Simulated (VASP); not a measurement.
# Ti2Ga (P6_3/mmc) in VASP: notebook, part 2 of 2

VASP 6.6.1. The steps go on from the part before.

## 3. Single point, r2SCAN

This run uses another cell than the first one, of 15.96 Å³/atom.

POSCAR

```
Ti2Ga
1.0
    4.5015818717      0.0000000000      0.0000000000
   -2.2507909358      3.8984842581      0.0000000000
    0.0000000000      0.0000000000      5.4558589657
Ti Ga
4 2
Direct
    0.3333333333      0.6666666667      0.7500000000
    0.6666666667      0.3333333333      0.2500000000
    0.0000000000      0.0000000000      0.0000000000
    0.0000000000      0.0000000000      0.5000000000
    0.3333333333      0.6666666667      0.2500000000
    0.6666666667      0.3333333333      0.7500000000
```

INCAR.step1

```
  ALGO = Normal
  EDIFF = 1E-4
  ENCUT = 520
  GGA = PE
  ISMEAR = 0
  LASPH = True
  LCHARG = False
  LREAL = False
  LWAVE = True
  NBANDS = 46
  NELM = 60
  PREC = Accurate
  SIGMA = 0.1
```

INCAR.step2

```
  ALGO = Normal
  EDIFF = 1E-6
  ENCUT = 520
  ISIF = 2
  ISMEAR = 0
  ISTART = 1
  LASPH = True
  LCHARG = False
  LMIXTAU = True
  LREAL = False
  LWAVE = False
  METAGGA = R2SCAN
  NBANDS = 46
  NELM = 60
  PREC = Accurate
  SIGMA = 0.1
```

KPOINTS

```
k-points
0
Gamma
  9 9 8
```

Potentials or basis: VASP PAW PBE potentials, release 64 (Ti_sv, Ga_d).

Command:

```console
$ cat potpaw_PBE.64/Ti_sv/POTCAR potpaw_PBE.64/Ga_d/POTCAR > POTCAR
$ cp INCAR.step1 INCAR
$ mpirun -np 1 vasp_std > vasp.out
$ cp INCAR.step2 INCAR
$ mpirun -np 1 vasp_std > vasp.out
```

OUTCAR:

```text
EDIFF = 1E-6
   ENCUT = 520
   ISIF = 2
   ISMEAR = 0
   ISTART = 1
   LASPH = True
   LREAL = False
   METAGGA = R2SCAN
   NELM = 60
   PREC = Accurate

 ion  position               nearest neighbor table
   1  0.333  0.667  0.750-   6 2.60   6 2.60   6 2.60   5 2.73   5 2.73
   2  0.667  0.333  0.250-   5 2.60   5 2.60   5 2.60   6 2.73   6 2.73
   3  0.000  0.000  0.000-   4 2.73   4 2.73
   4  0.000  0.000  0.500-   3 2.73   3 2.73
   5  0.333  0.667  0.250-   2 2.60   2 2.60   2 2.60   1 2.73   1 2.73
   6  0.667  0.333  0.750-   1 2.60   1 2.60   1 2.60   2 2.73   2 2.73

  LATTYP: Found a hexagonal cell.
 ALAT       =     4.5015818717
 C/A-ratio  =     1.2119870573

  Lattice vectors:

 A1 = (   4.5015818717,   0.0000000000,   0.0000000000)
 A2 = (  -2.2507909358,   3.8984842581,   0.0000000000)
 A3 = (   0.0000000000,   0.0000000000,   5.4558589657)

Analysis of symmetry for initial positions (statically):
=====================================================================
 Subroutine PRICEL returns:
 Original cell was already a primitive cell.

 Routine SETGRP: Setting up the symmetry group for a
 hexagonal supercell.

 Subroutine GETGRP returns: Found 24 space group operations
 (whereof 12 operations were pure point group operations)
 out of a pool of 24 trial point group operations.

The static configuration has the point symmetry D_3d.
 The point group associated with its full space group is D_6h.

Analysis of symmetry for dynamics (positions and initial velocities):
=====================================================================
 Subroutine PRICEL returns:
 Original cell was already a primitive cell.

 Routine SETGRP: Setting up the symmetry group for a
 hexagonal supercell.

 Subroutine GETGRP returns: Found 24 space group operations
 (whereof 12 operations were pure point group operations)
 out of a pool of 24 trial point group operations.

[... 131 lines left out ...]
  Fermi-wavevector in a.u.,A,eV,Ry     =   1.502372  2.839071 30.709990  2.257121
  Thomas-Fermi vector in A             =   2.613621
   LORBIT       =      0    0 simple, 1 ext, 2 COOP (PROOUT), +10 PAW based schemes
   METAGGA = R2SCAN    functional components
   LHFCALC =     F    Hartree Fock is set to
   AEXX    =    0.0000 exact exchange contribution
   IVDW    =     0    specifies the selected vdW correction
   LEPSILON=     F    determine dielectric tensor
   LRPA    =     F    only Hartree local field effects (RPA)
 non-spin polarized calculation
 Gauss-broadening in eV      SIGMA  =   0.10
  energy-cutoff  :      520.00
  volume of cell :       95.75
 maximum number of plane-waves:      2606
 NGX is ok and might be reduce to    36
   NGX = 17   NGY = 17   NGZ = 21

 number of electron      74.0000003 magnetization

 Free energy of the ion-electron system (eV)
  ---------------------------------------------------
  ext. energy  EPLUGINS =         0.00000000
  ---------------------------------------------------
  free energy    TOTEN  =       -77.46778474 eV

  energy without entropy =      -77.43806639  energy(sigma->0) =      -77.45292556

 E-fermi :   8.2368     XC(G=0): -12.9560

 val. band max:        8.2324907613   @ k =   0.3333   0.3333   0.2500
 cond. band min:       8.2383614006   @ k =   0.3333   0.3333   0.1250
 fundamental gap:      0.0058706393
 Fermi energy:         8.2367815995

 k-point     1 :       0.0000    0.0000    0.0000
  band No.  band energies     occupation
      1     -50.7922      2.00000
      2     -50.7631      2.00000
      3     -50.6294      2.00000
      4     -50.5673      2.00000
      5     -26.1932      2.00000
      6     -26.0944      2.00000
[... 1165 lines left out ...]
     45      10.3685      0.00000
     46      10.6671      0.00000

 [... further k-points ...]

------------------------ aborting loop because EDIFF is reached ----------------------------------------

  FORCE on cell =-STRESS in cart. coord.  units (eV):
  Direction    XX          YY          ZZ          XY          YZ          ZX
  --------------------------------------------------------------------------------------
  -------------------------------------------------------------------------------------
  Total        0.2504595      0.2504595      0.2145531      0.0000000      0.0000000      0.0000000
  in kB        4.1910610      4.1910610      3.5902223      0.0000000      0.0000000      0.0000000
  external PRESSURE =       3.9907815 kB  Pullay stress =       0.0000000 kB

 VOLUME and BASIS-vectors are now :
 -----------------------------------------------------------------------------
  energy-cutoff  :      520.00
  volume of cell :       95.75
      direct lattice vectors                 reciprocal lattice vectors
     4.501581872  0.000000000  0.000000000     0.222144133  0.128254975  0.000000000
    -2.250790936  3.898484258  0.000000000     0.000000000  0.256509949  0.000000000
     0.000000000  0.000000000  5.455858966     0.000000000  0.000000000  0.183289195

 POSITION                                       TOTAL-FORCE (eV/Angst)
 -----------------------------------------------------------------------------------
     -0.00000      2.59899      4.09189        -0.000000      0.000000      0.000000
      2.25079      1.29949      1.36396         0.000000      0.000000      0.000000
      0.00000      0.00000      0.00000         0.000000     -0.000000      0.000000
      0.00000      0.00000      2.72793         0.000000     -0.000000      0.000000
     -0.00000      2.59899      1.36396         0.000000     -0.000000      0.000000
      2.25079      1.29949      4.09189        -0.000000      0.000000      0.000000
 -----------------------------------------------------------------------------------
    total drift:                               -0.000001      0.000000     -0.000000

  FREE ENERGIE OF THE ION-ELECTRON SYSTEM (eV)
  ---------------------------------------------------
  free  energy   TOTEN  =       -77.4677847385 eV

  energy  without entropy=      -77.4380663868  energy(sigma->0) =      -77.45292556
```

OSZICAR.step1:

```text
N       E                     dE             d eps       ncg     rms          rms(c)
DAV:   1     0.887411970227E+03    0.88741E+03   -0.36054E+04  5616   0.252E+03
DAV:   2     0.947816073974E+02   -0.79263E+03   -0.77719E+03  5520   0.674E+02
DAV:   3    -0.278840127504E+02   -0.12267E+03   -0.11908E+03  7162   0.214E+02
DAV:   4    -0.440173279405E+02   -0.16133E+02   -0.15814E+02  8472   0.651E+01
DAV:   5    -0.449628593569E+02   -0.94553E+00   -0.94364E+00  8232   0.138E+01    0.187E+01
DAV:   6    -0.395088490644E+02    0.54540E+01   -0.29839E+01  7346   0.322E+01    0.377E+00
DAV:   7    -0.395493422769E+02   -0.40493E-01   -0.21941E+00  7972   0.982E+00    0.306E+00
DAV:   8    -0.395902167356E+02   -0.40874E-01   -0.44742E-01  7744   0.589E+00    0.240E+00
DAV:   9    -0.395670236112E+02    0.23193E-01   -0.47728E-01  7380   0.478E+00    0.104E+00
DAV:  10    -0.395619762645E+02    0.50473E-02   -0.71226E-02  8092   0.256E+00    0.200E-01
DAV:  11    -0.395635631668E+02   -0.15869E-02   -0.12450E-02  7280   0.723E-01    0.757E-02
DAV:  12    -0.395637166021E+02   -0.15344E-03   -0.69613E-04  6974   0.168E-01    0.312E-02
DAV:  13    -0.395637092736E+02    0.73286E-05   -0.63635E-05  3838   0.732E-02
   1 F= -.39563709E+02 E0= -.39546306E+02  d E =-.348064E-01
```

It took 8.2 min on 1 thread of Intel Xeon 6975P-C (Granite Rapids), shared host; peak memory 0.37 GiB.

What came out:

- Free energy: -77.4678 eV
- Pressure: 0.4 GPa
- Band gap on the k mesh: zero (bands 37 and 38 overlap by 1.01 eV)

Caveat: the PAW data sets were made with another functional, which shifts forces and pressure a little.
